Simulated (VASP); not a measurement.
# Gap, carriers and strain in CSO (Cm), part 3 of 11

Wanted: where the band edges of CSO lie, how heavy the carriers are and how strain moves the gap. The start is a computed cell from the Materials Project.

VASP 6.6.1, plane waves and PAW; the level of theory is named at each step.

So far, least gap on mesh and path (eV): step 3 (bands on a dense mesh) 4.90.

## 5. Bands with spin-orbit coupling

This step: PBEsol, spin-orbit coupling; plane waves and PAW (C, S, O) (VASP 6.6.1).

Spin-orbit coupling can split and shift the band edges, more so for heavy elements, so the bands are solved again with spinors.

INCAR reads:

```
SYSTEM = CSO
PREC = Accurate
ENCUT = 520
EDIFF = 1E-06
NELM = 100
ISMEAR = 0
SIGMA = 0.02
LREAL = .FALSE.
ALGO = Normal
GGA = PS
LNONCOLLINEAR = .TRUE.
MAGMOM = 0 0 0 0 0 0 0 0 0
NBANDS = 28
GGA_COMPAT = .FALSE.
LASPH = .TRUE.
LSORBIT = .TRUE.
LORBIT = 11
LWAVE = .FALSE.
LCHARG = .FALSE.
KPAR = 4
ISIF = 2
```

POSCAR reads:

```
CSO
1.0
    2.6007160000     -3.6278610000      0.0000000000
    2.6007160000      3.6278610000      0.0000000000
   -0.9309900000      0.0000000000      4.1416230000
C S O
1 1 1
Direct
    0.5803402995      0.5803402995      0.2484106748
    0.3135718326      0.3135718326      0.9962053842
    0.7818988679      0.7818988679      0.4386629410
```

KPOINTS reads:

```
Automatic mesh
0
Gamma
8 8 8
0 0 0
```

KPOINTS_OPT reads:

```
Line mode
16
Line-mode
Reciprocal
  0.00000000   0.00000000   0.00000000 GAMMA
  0.37847676   0.37847676  -0.54599140 Y

  0.37847676   0.37847676  -0.54599140 Y
  0.43642187   0.43642187  -0.47724065 F

  0.43642187   0.43642187  -0.47724065 F
  0.32053166   0.32053166   0.38525784 H

  0.32053166   0.32053166   0.38525784 H
  0.00000000   0.00000000   0.50000000 Z

  0.00000000   0.00000000   0.50000000 Z
  0.50000000  -0.50000000   0.50000000 I

  0.50000000  -0.50000000   0.50000000 I
  0.56357813  -0.43642187   0.47724065 F1

  0.67946834  -0.32053166  -0.38525784 H1
  0.62152324  -0.37847676  -0.45400860 Y1

  0.62152324  -0.37847676  -0.45400860 Y1
  0.50000000  -0.50000000   0.00000000 X

  0.50000000  -0.50000000   0.00000000 X
  0.00000000   0.00000000   0.00000000 GAMMA

  0.00000000   0.00000000   0.00000000 GAMMA
  0.50000000   0.00000000  -0.50000000 N

  0.50000000   0.00000000   0.00000000 M
  0.00000000   0.00000000   0.00000000 GAMMA
```

PAW data sets: C, S and O (PBE family, release 64).

Started as:

```console
$ mpirun -np 4 vasp_ncl
```

The log of the run:

```text
[... set-up lines as in an earlier step ...]
 entering main loop
       N       E                     dE             d eps       ncg     rms          rms(c)
DAV:   1     0.947272421611E+02    0.94727E+02   -0.68921E+03 16128   0.953E+02
DAV:   2    -0.127077200813E+02   -0.10743E+03   -0.10271E+03 22260   0.217E+02
DAV:   3    -0.216612852682E+02   -0.89536E+01   -0.88675E+01 20112   0.656E+01
DAV:   4    -0.217817892650E+02   -0.12050E+00   -0.12038E+00 18768   0.896E+00
DAV:   5    -0.217840183600E+02   -0.22291E-02   -0.22289E-02 19472   0.116E+00    0.162E+01
DAV:   6    -0.207440509107E+02    0.10400E+01   -0.23285E+00 17612   0.167E+01    0.793E+00
DAV:   7    -0.206103206298E+02    0.13373E+00   -0.35067E-01 19012   0.671E+00    0.526E+00
DAV:   8    -0.205915332396E+02    0.18787E-01   -0.19215E-01 17672   0.283E+00    0.936E-01
DAV:   9    -0.205863292036E+02    0.52040E-02   -0.11133E-02 19120   0.117E+00    0.468E-01
DAV:  10    -0.205864832456E+02   -0.15404E-03   -0.59358E-03 18264   0.505E-01    0.177E-01
DAV:  11    -0.205864676714E+02    0.15574E-04   -0.20772E-04 19268   0.136E-01    0.886E-02
DAV:  12    -0.205864725131E+02   -0.48417E-05   -0.67696E-05 17096   0.677E-02    0.381E-02
DAV:  13    -0.205864939275E+02   -0.21414E-04   -0.93902E-06 17028   0.251E-02    0.171E-02
DAV:  14    -0.205865011398E+02   -0.72123E-05   -0.58655E-06 17168   0.188E-02    0.606E-03
DAV:  15    -0.205865011493E+02   -0.94655E-08   -0.23492E-07 15728   0.449E-03
   1 F= -.20586501E+02 E0= -.20586501E+02  d E =-.197585E-21  mag=     0.0000    -0.0000     0.0000
 Start KPOINTS_OPT (optional k-point list driver)
k-point batch [1-176\176]
       N       E                     dE             ncg
DAV:   1    -0.710784088860E+04   -0.75174E+05     9856
DAV:   2    -0.246190903193E+05   -0.17511E+05    13508
DAV:   3    -0.260854085118E+05   -0.14663E+04    12524
DAV:   4    -0.261049809051E+05   -0.19572E+02    11488
DAV:   5    -0.261053298190E+05   -0.34891E+00    12032
DAV:   6    -0.261053393164E+05   -0.94974E-02    11644
DAV:   7    -0.261053396220E+05   -0.30560E-03    12080
DAV:   8    -0.261053396316E+05   -0.95649E-05     9448
DAV:   9    -0.261053396327E+05   -0.10844E-05     6644
DAV:  10    -0.261053396330E+05   -0.32301E-06     6456
```

Wall time 3 min (4 MPI ranks of Intel Xeon 6975P-C (Granite Rapids), shared host); peak memory 5.9 GiB.

From OUTCAR (step 5):

```text
   k-points           NKPTS =    288   k-points in BZ     NKDIM =    288   number of bands    NBANDS=     28

   NELECT =      16.0000    total number of electrons

 E-fermi :  -2.6815

 k-point     1 :       0.0000    0.0000    0.0000
  band No.  band energies     occupation
    ...
     12      -6.7531      1.00000
     13      -2.9797      1.00000
     14      -2.9797      1.00000
     15      -2.8558      1.00000
     16      -2.8558      1.00000
     17       2.1575      0.00000
     18       2.1575      0.00000
     19       2.2122      0.00000
     20       2.2122      0.00000
     21       2.8075      0.00000
    ...

  Total        0.0317629     -0.1106528     -0.0539014      0.0000000      0.0000000     -0.0169855
  in kB        0.6511586     -2.2684481     -1.1050113      0.0000000      0.0000000     -0.3482132
  external PRESSURE =      -0.9074336 kB  Pullay stress =       0.0000000 kB

 POSITION                                       TOTAL-FORCE (eV/Angst)
 -----------------------------------------------------------------------------------
      2.78733      0.00000      1.02882         0.015606      0.000000      0.015459
      0.70357      0.00000      4.12591        -0.008414      0.000000     -0.009565
      3.65860      0.00000      1.81678        -0.007192      0.000000     -0.005894
 -----------------------------------------------------------------------------------
    total drift:                               -0.000738     -0.000000     -0.000746

  FREE ENERGIE OF THE ION-ELECTRON SYSTEM (eV)
  ---------------------------------------------------
  free  energy   TOTEN  =       -20.5865011493 eV

  energy  without entropy=      -20.5865011493  energy(sigma->0) =      -20.58650115

 Spin-Orbit-Coupling matrix elements
 Ion:    1  E_soc:     -0.0000213
 Ion:    2  E_soc:     -0.0016494
 Ion:    3  E_soc:     -0.0001606

 magnetization (x)
# of ion       s       p       d       tot
------------------------------------------
    1        0.000   0.000   0.000   0.000
    2        0.000   0.000   0.000   0.000
    3        0.000   0.000   0.000   0.000
--------------------------------------------------
tot          0.000   0.000   0.000   0.000

 magnetization (y)
# of ion       s       p       d       tot
------------------------------------------
    1       -0.000   0.000   0.000   0.000
    2       -0.000  -0.000   0.000  -0.000
    3        0.000  -0.000   0.000  -0.000
--------------------------------------------------
tot         -0.000  -0.000   0.000  -0.000

 magnetization (z)
# of ion       s       p       d       tot
------------------------------------------
    1        0.000   0.000   0.000   0.000
    2        0.000   0.000   0.000   0.000
    3        0.000   0.000   0.000   0.000
--------------------------------------------------
tot          0.000   0.000   0.000   0.000

[... 6 parts as in an earlier step ...]

[... 10 further parts left out ...]
```

LASPH is on here and off in the session's scalar semilocal runs, so a comparison with those holds both changes.

Numbers from this step:

```
SCF cycles                        : 15
bands                             : 28
irreducible k-points              : 288
free energy (TOTEN)               : -20.59 eV
Fermi energy                      : -2.682 eV
pressure                          : -0.09074 GPa
least gap on mesh and path        : 4.906 eV
least direct gap on mesh and path : 4.978 eV
conduction bottom at k            : 0.07570, 0.07570, -0.1092
least direct gap at k             : 0.07570, 0.07570, -0.1092
```

The spin moment in the PAW sphere vanishes on all atoms.

On-site spin-orbit energy by atom:

| atom | on-site spin-orbit energy (eV) |
| --- | --- |
| C1 | 0.0000 |
| S2 | -0.0016 |
| O3 | -0.0002 |

The electronic bands at the labelled points (eV, zero at the valence-band top; v1 is the highest filled band, c1 the lowest empty one):

| point | v4 | v3 | v2 | v1 | c1 | c2 | c3 | c4 |
| --- | --- | --- | --- | --- | --- | --- | --- | --- |
| Γ | -0.17 | -0.17 | -0.05 | -0.05 | 4.97 | 4.97 | 5.02 | 5.02 |
| 0.53 of the way | -0.20 | -0.20 | -0.08 | -0.08 | 5.09 | 5.09 | 5.18 | 5.18 |
| Y | -0.33 | -0.33 | -0.27 | -0.27 | 5.34 | 5.34 | 5.49 | 5.49 |
| 0.53 of the way | -0.41 | -0.41 | -0.36 | -0.36 | 5.48 | 5.48 | 5.63 | 5.63 |
| F | -0.46 | -0.46 | -0.41 | -0.41 | 5.58 | 5.58 | 5.73 | 5.73 |
| 0.53 of the way | -0.28 | -0.28 | -0.12 | -0.12 | 5.07 | 5.07 | 5.43 | 5.43 |
| H | -0.20 | -0.20 | -0.11 | -0.11 | 5.14 | 5.14 | 5.26 | 5.26 |
| 0.47 of the way | -0.17 | -0.17 | -0.06 | -0.06 | 5.13 | 5.13 | 5.38 | 5.38 |
| Z | -0.48 | -0.48 | 0.00 | 0.00 | 5.23 | 5.23 | 5.67 | 5.67 |
| 0.47 of the way | -0.48 | -0.48 | -0.21 | -0.20 | 5.41 | 5.41 | 5.75 | 5.76 |
| I | -0.51 | -0.51 | -0.44 | -0.44 | 5.63 | 5.63 | 5.79 | 5.79 |
| 0.47 of the way | -0.50 | -0.50 | -0.44 | -0.44 | 5.62 | 5.62 | 5.78 | 5.78 |
| F1 | -0.46 | -0.46 | -0.41 | -0.41 | 5.58 | 5.58 | 5.73 | 5.73 |
| jump to H1 | -0.20 | -0.20 | -0.11 | -0.11 | 5.14 | 5.14 | 5.26 | 5.26 |
| 0.47 of the way | -0.26 | -0.26 | -0.18 | -0.18 | 5.21 | 5.21 | 5.35 | 5.35 |
| Y1 | -0.33 | -0.33 | -0.27 | -0.27 | 5.34 | 5.34 | 5.49 | 5.49 |
| 0.47 of the way | -0.28 | -0.28 | -0.23 | -0.23 | 5.19 | 5.19 | 5.25 | 5.25 |
| X | -0.21 | -0.21 | -0.16 | -0.16 | 4.95 | 4.95 | 5.24 | 5.24 |
| 0.47 of the way | -0.21 | -0.18 | -0.16 | -0.13 | 4.97 | 4.98 | 5.06 | 5.07 |
| Γ | -0.17 | -0.17 | -0.05 | -0.05 | 4.97 | 4.97 | 5.02 | 5.02 |
| 0.47 of the way | -0.19 | -0.18 | -0.09 | -0.08 | 4.99 | 5.00 | 5.06 | 5.08 |
| N | -0.16 | -0.16 | -0.04 | -0.04 | 5.03 | 5.03 | 5.30 | 5.30 |
| jump to M | -0.39 | -0.39 | 0.00 | 0.00 | 5.14 | 5.14 | 5.49 | 5.49 |
| 0.47 of the way | -0.26 | -0.26 | -0.06 | -0.06 | 5.05 | 5.05 | 5.25 | 5.25 |
| Γ | -0.17 | -0.17 | -0.05 | -0.05 | 4.97 | 4.97 | 5.02 | 5.02 |

Of the projections kept (C, S, O), the largest for each band there; the rest of the weight can lie on other orbitals:

| point | v4 | v3 | v2 | v1 | c1 | c2 | c3 | c4 |
| --- | --- | --- | --- | --- | --- | --- | --- | --- |
| Γ | S 0.72 | S 0.72 | S 0.70 | S 0.70 | C 0.43 | C 0.43 | C 0.46 | C 0.46 |
| Y | S 0.66 | S 0.66 | S 0.64 | S 0.64 | C 0.52 | C 0.52 | C 0.54 | C 0.54 |
| F | S 0.66 | S 0.66 | S 0.66 | S 0.66 | C 0.48 | C 0.48 | C 0.48 | C 0.48 |
| H | S 0.65 | S 0.65 | S 0.63 | S 0.63 | C 0.55 | C 0.55 | C 0.58 | C 0.58 |
| Z | S 0.67 | S 0.67 | S 0.70 | S 0.70 | C 0.47 | C 0.47 | C 0.47 | C 0.47 |
| I | S 0.66 | S 0.66 | S 0.66 | S 0.66 | C 0.48 | C 0.48 | C 0.47 | C 0.47 |

## 6. Effective masses with spin-orbit coupling

The masses are taken again with the coupling, at the edges of the step before.

Edit INCAR of step 5 so:

```diff
@@ -3,3 +3,3 @@
 ENCUT = 520
-EDIFF = 1E-06
+EDIFF = 1E-08
 NELM = 100
@@ -20,2 +20 @@
 KPAR = 4
-ISIF = 2
```

POSCAR is that of step 5.

KPOINTS is that of step 5.

KPOINTS_OPT reads:

```
points round the band edges
26
Reciprocal
  0.5000000000   0.0000000000   0.0000000000 1
  0.0756953500   0.0756953500  -0.1091982800 1
  0.4966886655  -0.0033113345   0.0011853733 1
  0.5033113345   0.0033113345  -0.0011853733 1
  0.5046191361  -0.0046191361   0.0000000000 1
  0.4953808639   0.0046191361  -0.0000000000 1
  0.5000000000   0.0000000000  -0.0052732782 1
  0.5000000000   0.0000000000   0.0052732782 1
  0.4875824958  -0.0124175042   0.0044451498 1
  0.5124175042   0.0124175042  -0.0044451498 1
  0.5173217603  -0.0173217603   0.0000000000 1
  0.4826782397   0.0173217603  -0.0000000000 1
  0.5000000000   0.0000000000  -0.0197747932 1
  0.5000000000   0.0000000000   0.0197747932 1
  0.0723840155   0.0723840155  -0.1080129067 1
  0.0790066845   0.0790066845  -0.1103836533 1
  0.0803144861   0.0710762139  -0.1091982800 1
  0.0710762139   0.0803144861  -0.1091982800 1
  0.0756953500   0.0756953500  -0.1144715582 1
  0.0756953500   0.0756953500  -0.1039250018 1
  0.0632778458   0.0632778458  -0.1047531302 1
  0.0881128542   0.0881128542  -0.1136434298 1
  0.0930171103   0.0583735897  -0.1091982800 1
  0.0583735897   0.0930171103  -0.1091982800 1
  0.0756953500   0.0756953500  -0.1289730732 1
  0.0756953500   0.0756953500  -0.0894234868 1
```

Started as:

```console
$ mpirun -np 4 vasp_ncl
```

The log of the run:

```text
[... set-up lines as in an earlier step ...]
 entering main loop
       N       E                     dE             d eps       ncg     rms          rms(c)
[... 14 cycles as in an earlier step ...]
DAV:  15    -0.205865011522E+02   -0.12419E-07   -0.26437E-07 20336   0.449E-03    0.368E-03
DAV:  16    -0.205865012037E+02   -0.51418E-07   -0.12061E-07 17148   0.278E-03    0.177E-03
DAV:  17    -0.205865012068E+02   -0.31114E-08   -0.11864E-08 18020   0.841E-04
   1 F= -.20586501E+02 E0= -.20586501E+02  d E =-.187106E-21  mag=    -0.0000    -0.0000    -0.0000
 Start KPOINTS_OPT (optional k-point list driver)
k-point batch [1-26\26]
       N       E                     dE             ncg
DAV:   1     0.698589455185E+03   -0.57016E+04     1456
DAV:   2    -0.207353326834E+04   -0.27721E+04     2048
DAV:   3    -0.230955870249E+04   -0.23603E+03     1824
DAV:   4    -0.231280039647E+04   -0.32417E+01     1652
DAV:   5    -0.231285584927E+04   -0.55453E-01     1728
DAV:   6    -0.231285732965E+04   -0.14804E-02     1708
DAV:   7    -0.231285737678E+04   -0.47130E-04     1744
DAV:   8    -0.231285737841E+04   -0.16340E-05     1736
DAV:   9    -0.231285737847E+04   -0.58442E-07     1740
DAV:  10    -0.231285737848E+04   -0.25152E-08     1084
```

Run time: 3 min. Hardware: 4 MPI ranks; peak memory 5.9 GiB; 11 min of CPU time.

OUTCAR, selected parts (step 6):

```text
   NELECT =      16.0000    total number of electrons

 E-fermi :  -2.6813

 k-point     1 :       0.0000    0.0000    0.0000
  band No.  band energies     occupation
    ...
     12      -6.7530      1.00000
     13      -2.9796      1.00000
     14      -2.9796      1.00000
     15      -2.8558      1.00000
     16      -2.8558      1.00000
     17       2.1576      0.00000
     18       2.1576      0.00000
     19       2.2123      0.00000
     20       2.2123      0.00000
     21       2.8078      0.00000
    ...

  Total        0.0302652     -0.1128069     -0.0554972      0.0000000      0.0000000     -0.0164910
  in kB        0.6204548     -2.3126091     -1.1377260      0.0000000      0.0000000     -0.3380744
  external PRESSURE =      -0.9432934 kB  Pullay stress =       0.0000000 kB

 POSITION                                       TOTAL-FORCE (eV/Angst)
 -----------------------------------------------------------------------------------
      2.78733      0.00000      1.02882         0.015007      0.000000      0.014930
      0.70357      0.00000      4.12591        -0.008145      0.000000     -0.009337
      3.65860      0.00000      1.81678        -0.006862      0.000000     -0.005593
 -----------------------------------------------------------------------------------
    total drift:                               -0.000231     -0.000000     -0.000275

  FREE ENERGIE OF THE ION-ELECTRON SYSTEM (eV)
  ---------------------------------------------------
  free  energy   TOTEN  =       -20.5865012068 eV

  energy  without entropy=      -20.5865012068  energy(sigma->0) =      -20.58650121

 magnetization (y)
# of ion       s       p       d       tot
------------------------------------------
    1        0.000   0.000   0.000   0.000
    2        0.000   0.000   0.000   0.000
    3        0.000  -0.000   0.000   0.000
--------------------------------------------------
tot          0.000   0.000   0.000   0.000

[... 11 parts as in an earlier step ...]

[... 9 further parts left out ...]
```

This step gave:

```
SCF cycles   : 17
Fermi energy : -2.681 eV
pressure     : -0.09433 GPa
```

The spin moment in the PAW sphere vanishes on all atoms.

On-site spin-orbit energy by atom:

| atom | on-site spin-orbit energy (eV) |
| --- | --- |
| C1 | 0.0000 |
| S2 | -0.0016 |
| O3 | -0.0002 |

Central differences; holes have negative curvature; where spin-orbit coupling splits two bands linearly in k, both show the mean of their inverse masses, since the separate values hang on the step. Effective masses along the Cartesian axes:

```
edge  band from the gap  direction  step (Å⁻¹)  mass (electron masses)
 VBM                 -1          x       0.008                  -4.136
 VBM                 -2          x       0.008                  -4.136
 VBM                 -1          y       0.008                  -5.438
 VBM                 -2          y       0.008                  -5.438
 VBM                 -1          z       0.008                  -32.15
 VBM                 -2          z       0.008                  -32.15
 VBM                 -1          x        0.03                  -4.199
 VBM                 -2          x        0.03                  -4.199
 VBM                 -1          y        0.03                  -5.553
 VBM                 -2          y        0.03                  -5.553
 VBM                 -1          z        0.03                  -28.09
 VBM                 -2          z        0.03                  -28.09
 CBM                  1          x       0.008                   1.871
 CBM                  2          x       0.008                   1.886
 CBM                  1          y       0.008                   22.66
 CBM                  2          y       0.008                   12.46
 CBM                  1          z       0.008                   1.181
 CBM                  2          z       0.008                   1.188
 CBM                  1          x        0.03                   1.823
 CBM                  2          x        0.03                   1.838
 CBM                  1          y        0.03                   17.39
 CBM                  2          y        0.03                   10.83
 CBM                  1          z        0.03                   1.128
 CBM                  2          z        0.03                   1.134
```

(Continued in part 4 of 11.)

[Lines on the potential files, build, host, timing and source positions are cut from VASP's logs without a mark.]

[Logs are printed without paths, hosts, clocks, repeated set-up lines and the standing remarks that a program may print on its own settings, such as how far it seeks lower states.]

[Hosts, paths, dates, database ids (printed as entryN), source tags and the programs' standing remarks are cut or masked in the printed files.]

[In band tables of VASP the shares of atoms and orbitals are scaled to a sum of 1 inside the atoms' spheres.]

[Gaps and slopes under strain along one axis are those of the sampled path and mesh points; where strain splits equal valleys, another of them can be the edge.]
